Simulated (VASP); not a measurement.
**LiCl in VASP 6.6.1, single-point calculation**

INCAR

```
LREAL = .FALSE.
LWAVE = .FALSE.
ALGO = Damped
NELM = 120
ISMEAR = -1
NELECT = 20.5
NBANDS = 18
TIME = 0.4
IBRION = -1
GGA = PE
EDIFF = 1E-7
NSW = 0
LASPH = .TRUE.
ENCUT = 520
PREC = Accurate
ISIF = 2
SIGMA = 0.02
LCHARG = .FALSE.
```

KPOINTS

```
KPOINTS created by Atomic Simulation Environment
0
Gamma
12 12 4
0 0 0
```

POSCAR

```
Li Cl
 1.0000000000000000
     4.1040023739063267    0.0000000000288674    0.0000000000000000
    -2.0520011869781634    3.5541703129800877    0.0000000000000000
     0.0000000000000000    0.0000000000000000    6.5620748064000001
 Li  Cl
   2   2
Cartesian
  2.0520011869448300  1.1847234376792739  5.7612636568398505
 -0.0000000000166667  2.3694468753296802  2.4802262536398501
  2.0520011869448300  1.1847234376792739  3.2615957640349564
 -0.0000000000166667  2.3694468753296802  6.5426331672349560
```

The recommended PBE PAW datasets give the neutral cell 20 valence electrons.

Command

```
mpirun -np 1 vasp_std
```

OSZICAR

```
N       E                     dE             d eps       ncg     rms           ort
DAV:   1     0.218687826314E+03    0.21869E+03   -0.84905E+03  1026   0.112E+03
DAV:   2     0.397570755888E+02   -0.17893E+03   -0.16945E+03  1026   0.283E+02
DAV:   3    -0.205119614727E+01   -0.41808E+02   -0.40755E+02  1026   0.135E+02
DAV:   4    -0.105994073695E+02   -0.85482E+01   -0.84319E+01  1026   0.672E+01
DAV:   5    -0.124068952399E+02   -0.18075E+01   -0.17669E+01  1026   0.269E+01
SDA:   6    -0.117767882352E+02    0.63011E+00   -0.83080E+00  1026   0.208E+01   0.000E+00
DMP:   7    -0.123184413944E+02   -0.54165E+00   -0.26355E+00  1026   0.421E+00   0.624E+00
DMP:   8    -0.124687943306E+02   -0.15035E+00   -0.10204E+00  1026   0.224E+00   0.805E-01
DMP:   9    -0.125360965057E+02   -0.67302E-01   -0.46036E-01  1026   0.866E-01   0.745E-01
DMP:  10    -0.125680609498E+02   -0.31964E-01   -0.25639E-01  1026   0.484E-01   0.411E-01
...
DMP: 112    -0.126312833376E+02   -0.17301E-04   -0.17313E-04  1026   0.268E-04   0.433E-04
DMP: 113    -0.126313005805E+02   -0.17243E-04   -0.17264E-04  1026   0.267E-04   0.431E-04
DMP: 114    -0.126313177746E+02   -0.17194E-04   -0.17226E-04  1026   0.266E-04   0.430E-04
DMP: 115    -0.126313349308E+02   -0.17156E-04   -0.17185E-04  1026   0.266E-04   0.429E-04
DMP: 116    -0.126313520458E+02   -0.17115E-04   -0.17139E-04  1026   0.265E-04   0.428E-04
DMP: 117    -0.126313691143E+02   -0.17069E-04   -0.17081E-04  1026   0.264E-04   0.427E-04
DMP: 118    -0.126313861254E+02   -0.17011E-04   -0.17011E-04  1026   0.263E-04   0.425E-04
DMP: 119    -0.126314030659E+02   -0.16940E-04   -0.16924E-04  1026   0.261E-04   0.424E-04
DMP: 120    -0.126314199194E+02   -0.16854E-04   -0.16825E-04  1026   0.260E-04   0.422E-04
   1 F= -.12631420E+02 E0= -.12630407E+02  d E =-.202524E-02
```

Standard output (part)

```
POSCAR found type information on POSCAR LiCl
 POSCAR found :  2 types and       4 ions
 LDA part: xc-table for (Slater+PW92), standard interpolation
 POSCAR, INCAR and KPOINTS ok, starting setup
 WAVECAR not read
 entering main loop
 final diagonalization occupied
|     The electronic self-consistency was not achieved in the given           |
|     number of steps (NELM). The forces and other quantities evaluated       |
|     might not be reliable so examine the results carefully. If you find     |
|     spurious results, we suggest increasing NELM, if you were close to      |
|     convergence or switching to a different ALGO or adjusting the           |
|     density mixing parameters otherwise.                                    |
```

It didn't converge.

The cell is charged and sits in a uniform background.

The run took about 4.5 min on one core of a shared host (Intel Xeon Platinum 8488C) and held 0.34 GiB at most.
